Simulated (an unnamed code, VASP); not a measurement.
# MoS2 in two plane-wave programs, part 2 of 2

One calculation is typed for both programs; each brings its own data sets. How far apart do they land? Of the first pair: The structure shown is the start of the unnamed-code relaxation below; VASP solves that cell, so the two are compared at the walk's first step.

VASP 6.6.1 and the unnamed code.

So far: Set-up; the unnamed code: relaxation, PBE with D3(BJ); VASP: single point, PBE with D3(BJ), start cell, pair 1.

## 3. VASP: single point, PBE with D3(BJ), start cell, pair 1 (continued)

Level of this step: PBE with D3(BJ), no spin polarisation; plane waves and PAW (S, Mo_sv) (VASP).

Numbers of over 12 decimals in the logs are rounded to 6 here.

Parts of OUTCAR (step 3):

```text
ion  position               nearest neighbor table
   1  0.333  0.667  0.684-   5 2.41   5 2.41   5 2.41
   2  0.333  0.667  0.560-   5 2.41   5 2.41   5 2.41
   3  0.667  0.333  0.440-   6 2.41   6 2.41   6 2.41
   4  0.667  0.333  0.316-   6 2.41   6 2.41   6 2.41
   5  0.667  0.333  0.622-   2 2.41   2 2.41   1 2.41   1 2.41   2 2.41   1 2.41
   6  0.333  0.667  0.378-   3 2.41   3 2.41   4 2.41   4 2.41   3 2.41   4 2.41

  LATTYP: Found a hexagonal cell.
 ALAT       =     3.1690000000
 C/A-ratio  =     7.9811599874

 Subroutine GETGRP returns: Found 12 space group operations
 (whereof 12 operations were pure point group operations)

The static configuration has the point symmetry D_3d.

 Found     19 irreducible k-points:

   k-points           NKPTS =     19   k-points in BZ     NKDIM =     19   number of bands    NBANDS=     32

   dimension x,y,z NGX =    24 NGY =   24 NGZ =  168
   dimension x,y,z NGXF=    48 NGYF=   48 NGZF=  336

   ENCUT  =  400.0 eV  29.40 Ry    5.42 a.u.   5.17  5.17 41.25*2*pi/ulx,y,z

   NELECT =      52.0000    total number of electrons

 k-points in reciprocal lattice and weights: Automatic mesh
   0.00000000  0.00000000  0.00000000       0.007
   0.08333333 -0.00000000  0.00000000       0.042
   0.16666667 -0.00000000  0.00000000       0.042
   0.25000000 -0.00000000  0.00000000       0.042
   0.33333333 -0.00000000  0.00000000       0.042
   0.41666667  0.00000000  0.00000000       0.042
   0.50000000 -0.00000000  0.00000000       0.021
   0.08333333  0.08333333  0.00000000       0.042
   0.16666667  0.08333333  0.00000000       0.083
[...]
0.33333333  0.25000000  0.00000000       0.083
   0.33333333  0.33333333  0.00000000       0.014

 average (electrostatic) potential at core
       1 -90.9868       2 -91.0021       3 -91.0021       4 -90.9868       5 -81.2896
       6 -81.2896

 E-fermi :   1.3810

 k-point     1 :       0.0000    0.0000    0.0000
  band No.  band energies     occupation
    ...
     22      -1.1691      2.00000
     23      -1.1690      2.00000
     24      -0.9952      2.00000
     25       0.0801      2.00000
     26       0.7411      2.00000
     27       3.0745      0.00000
     28       3.0745      0.00000
     29       3.0930      0.00000
     30       3.0930      0.00000
     31       3.2867      0.00000
    ...

 k-point     2 :       0.0833   -0.0000    0.0000
  band No.  band energies     occupation
    ...
     22      -1.3337      2.00000
     23      -1.0237      2.00000
     24      -0.6415      2.00000
     25       0.0597      2.00000
     26       0.6006      2.00000
     27       2.9550      0.00000
     28       2.9705      0.00000
     29       3.0514      0.00000
     30       3.1070      0.00000
     31       3.1443      0.00000
    ...

 k-point     3 :       0.1667   -0.0000    0.0000
  band No.  band energies     occupation
    ...
     22      -1.7214      2.00000
     23      -0.9837      2.00000
     24      -0.5865      2.00000
     25      -0.0927      2.00000
     26       0.1434      2.00000
     27       2.5262      0.00000
     28       2.7476      0.00000
     29       2.8765      0.00000
     30       2.8784      0.00000
     31       2.9908      0.00000
    ...

 Edisp (eV)   -2.20853

  Total      -1.41924    -1.41924    -0.96051    -0.00000     0.00000    -0.00000
  in kB     -10.33721   -10.33722    -6.99597    -0.00000     0.00000    -0.00000
  external pressure =       -9.22 kB  Pullay stress =        0.00 kB

  energy-cutoff  :      400.00
  volume of cell :      219.97
      direct lattice vectors                 reciprocal lattice vectors
     3.169000000  0.000000000  0.000000000     0.315556958  0.182186862  0.000000000
    -1.584500000  2.744435000  0.000000000     0.000000000  0.364373724  0.000000000
     0.000000000  0.000000000 25.292296000     0.000000000  0.000000000  0.039537731

 POSITION                                       TOTAL-FORCE (eV/Angst)
 -----------------------------------------------------------------------------------
      0.00000      1.82962     17.29230         0.000000     -0.000000     -0.073221
      0.00000      1.82962     14.16200         0.000000     -0.000000      0.058113
      1.58450      0.91481     11.13030        -0.000000      0.000000     -0.058113
      1.58450      0.91481      8.00000         0.000000      0.000000      0.073221
      1.58450      0.91481     15.72715        -0.000000     -0.000000     -0.031717
      0.00000      1.82962      9.56515         0.000000      0.000000      0.031717
 -----------------------------------------------------------------------------------
    total drift:                                0.000000     -0.000000      0.000000

  FREE ENERGIE OF THE ION-ELECTRON SYSTEM (eV)
  ---------------------------------------------------
  free  energy   TOTEN  =       -45.8598973535 eV

  energy  without entropy=      -45.8598973535  energy(sigma->0) =      -45.85989735

 total charge
# of ion       s       p       d       tot
------------------------------------------
    1        1.363   2.339   0.000   3.702
    2        1.365   2.338   0.000   3.703
    3        1.365   2.338   0.000   3.703
    4        1.363   2.339   0.000   3.702
    5        2.291   6.221   3.942  12.454
    6        2.291   6.221   3.942  12.454
--------------------------------------------------
tot         10.038  21.794   7.885  39.716

[... 3 further parts left out ...]
```

## 4. Differences

Known differences besides the potentials themselves: the cutoff is 420 eV in the unnamed code and 400 eV in VASP. Total energies have different zeros and are not compared.

Forces (eV/Å; atoms numbered as in POSCAR):

| atom | unnamed code x, y, z | VASP x, y, z |
| --- | --- | --- |
| S1 | 0.000, 0.000, -0.065 | 0.000, 0.000, -0.073 |
| S2 | 0.000, 0.000, 0.049 | 0.000, 0.000, 0.058 |
| S3 | 0.000, 0.000, -0.049 | 0.000, 0.000, -0.058 |
| S4 | 0.000, 0.000, 0.065 | 0.000, 0.000, 0.073 |
| Mo5 | 0.000, 0.000, -0.033 | 0.000, 0.000, -0.032 |
| Mo6 | 0.000, 0.000, 0.033 | 0.000, 0.000, 0.032 |

The forces differ by 4.2 meV/Å r.m.s., which is 12.9 % of the r.m.s. force of 0.033 eV/Å (both taken over all components). Where the cell holds vacuum, a pressure given here is an average over it and none of the material.

## 5. The unnamed code: relaxation, PBE with D3(BJ)

This run makes the geometry at which the two programs are then compared.

The structure compared here is the end of the unnamed-code relaxation.

This is the run of step 2 again, met here at its other cell.

## 6. VASP: single point, PBE with D3(BJ), cell relaxed in part, pair 2

The same cell, functional, mesh and smearing now go to VASP, with its own data sets.

The input, INCAR:

```
SYSTEM = MoS2
PREC = Accurate
ENCUT = 500
EDIFF = 1E-06
NELM = 120
ISMEAR = -1
SIGMA = 0.02
LREAL = .FALSE.
ALGO = Normal
GGA = PE
IVDW = 12
NBANDS = 32
LASPH = .TRUE.
LORBIT = 11
LWAVE = .FALSE.
LCHARG = .FALSE.
ISIF = 2
GGA_COMPAT = .FALSE.
EFERMI = MIDGAP
KPAR = 2
```

The input, POSCAR:

```
MoS2
1.0
    3.1516655365      0.0000000000      0.0000000000
   -1.5758327682      2.7294224188      0.0000000000
    0.0000000000      0.0000000000     25.2922960000
S Mo
4 2
Direct
    0.3333333333      0.6666666667      0.6817140014
    0.3333333333      0.6666666667      0.5578097885
    0.6666666667      0.3333333333      0.4421902115
    0.6666666667      0.3333333333      0.3182859986
    0.6666666667      0.3333333333      0.6197263819
    0.3333333333      0.6666666667      0.3802736181
```

The input, KPOINTS:

```
Automatic mesh
0
Gamma
12 12 1
0 0 0
```

PAW data sets: S and Mo_sv (PBE family, release 64).

On the command line:

```sh
$ mpirun -np 2 vasp_std
```

Output:

```text
[... set-up lines as in an earlier step ...]
 entering main loop
       N       E                     dE             d eps       ncg     rms          rms(c)
DAV:   1     0.441178229195E+03    0.44118E+03   -0.27842E+04  1512   0.136E+03
DAV:   2    -0.171564536816E+02   -0.45833E+03   -0.44854E+03  1608   0.338E+02
DAV:   3    -0.456461918167E+02   -0.28490E+02   -0.28206E+02  1528   0.778E+01
DAV:   4    -0.465188847846E+02   -0.87269E+00   -0.86982E+00  1608   0.134E+01
[...]
DAV:  23    -0.436195895511E+02   -0.27217E-05   -0.10606E-07   904   0.677E-04    0.257E-04
DAV:  24    -0.436195905698E+02   -0.10187E-05   -0.69326E-08   840   0.526E-04    0.137E-04
DAV:  25    -0.436195907940E+02   -0.22419E-06   -0.16467E-08   752   0.260E-04
   1 F= -.45874904E+02 E0= -.45874904E+02  d E =-.336118E-14
```

From OUTCAR (step 6):

```text
 Edisp (eV)   -2.25531

  Total      -0.07823    -0.07823    -0.13339    -0.00000     0.00000     0.00000
  in kB      -0.57610    -0.57610    -0.98227    -0.00000     0.00000     0.00000
  external pressure =       -0.71 kB  Pullay stress =        0.00 kB

 POSITION                                       TOTAL-FORCE (eV/Angst)
 -----------------------------------------------------------------------------------
     -0.00000      1.81961     17.24211        -0.000000      0.000000     -0.015699
     -0.00000      1.81961     14.10829         0.000000     -0.000000      0.014009
      1.57583      0.90981     11.18401         0.000000      0.000000     -0.014009
      1.57583      0.90981      8.05018         0.000000     -0.000000      0.015699
      1.57583      0.90981     15.67430        -0.000000      0.000000      0.004861
     -0.00000      1.81961      9.61799         0.000000      0.000000     -0.004861
 -----------------------------------------------------------------------------------
    total drift:                                0.000000     -0.000000      0.000000

  FREE ENERGIE OF THE ION-ELECTRON SYSTEM (eV)
  ---------------------------------------------------
  free  energy   TOTEN  =       -45.8749040929 eV

  energy  without entropy=      -45.8749040929  energy(sigma->0) =      -45.87490409

[... 1 part as in an earlier step ...]

[... 2 further parts left out ...]
[key lines of the parts left out:]
E-fermi :   1.4670
```

## 7. Comparison

What differs besides the data sets and the points named for the pairs above, as far as they apply: the cutoff is 420 eV in the unnamed code and 500 eV in VASP; the unnamed code's pressure holds a Pulay correction, VASP's none. Total energies have different zeros and are not compared.

Compared:

| quantity | unnamed code | VASP | difference |
| --- | --- | --- | --- |
| pressure (GPa) | -0.01 | -0.07 | +0.07 |
| gap on the k mesh (eV) | 1.208 | 1.222 | -0.014 |

The largest component of a force difference here is 13 meV/Å. A gap on the mesh is an upper bound, since the band edges may lie between its points. Where the cell holds vacuum, a pressure given here is an average over it and none of the material.

## 8. What came out

- r.m.s. force difference (single point, PBE with D3(BJ), start cell, pair 1): 4.2 meV/Å
- difference in gap on the k mesh (single point, PBE with D3(BJ), cell relaxed in part, pair 2): -0.014 eV
- r.m.s. force difference (single point, PBE with D3(BJ), cell relaxed in part, pair 2): 6.0 meV/Å

The r.m.s. force difference is 6.0 meV/Å (single point, PBE with D3(BJ), cell relaxed in part, pair 2), within the 12 meV/Å picked in this series as the mark of a large difference. How closely two codes agree says nothing of how well the functional describes the real material.

[Lines on the potential files, build, host, timing and source positions are cut from VASP's logs without a mark.]

[Logs are printed without paths, hosts, clocks, repeated set-up lines and the standing remarks that a program may print on its own settings, such as how far it seeks lower states.]

[Hosts, paths, dates, database ids (printed as entryN), source tags and the programs' standing remarks are cut or masked in the printed files.]

[VASP runs that did not converge can be left out without a line of their own.]
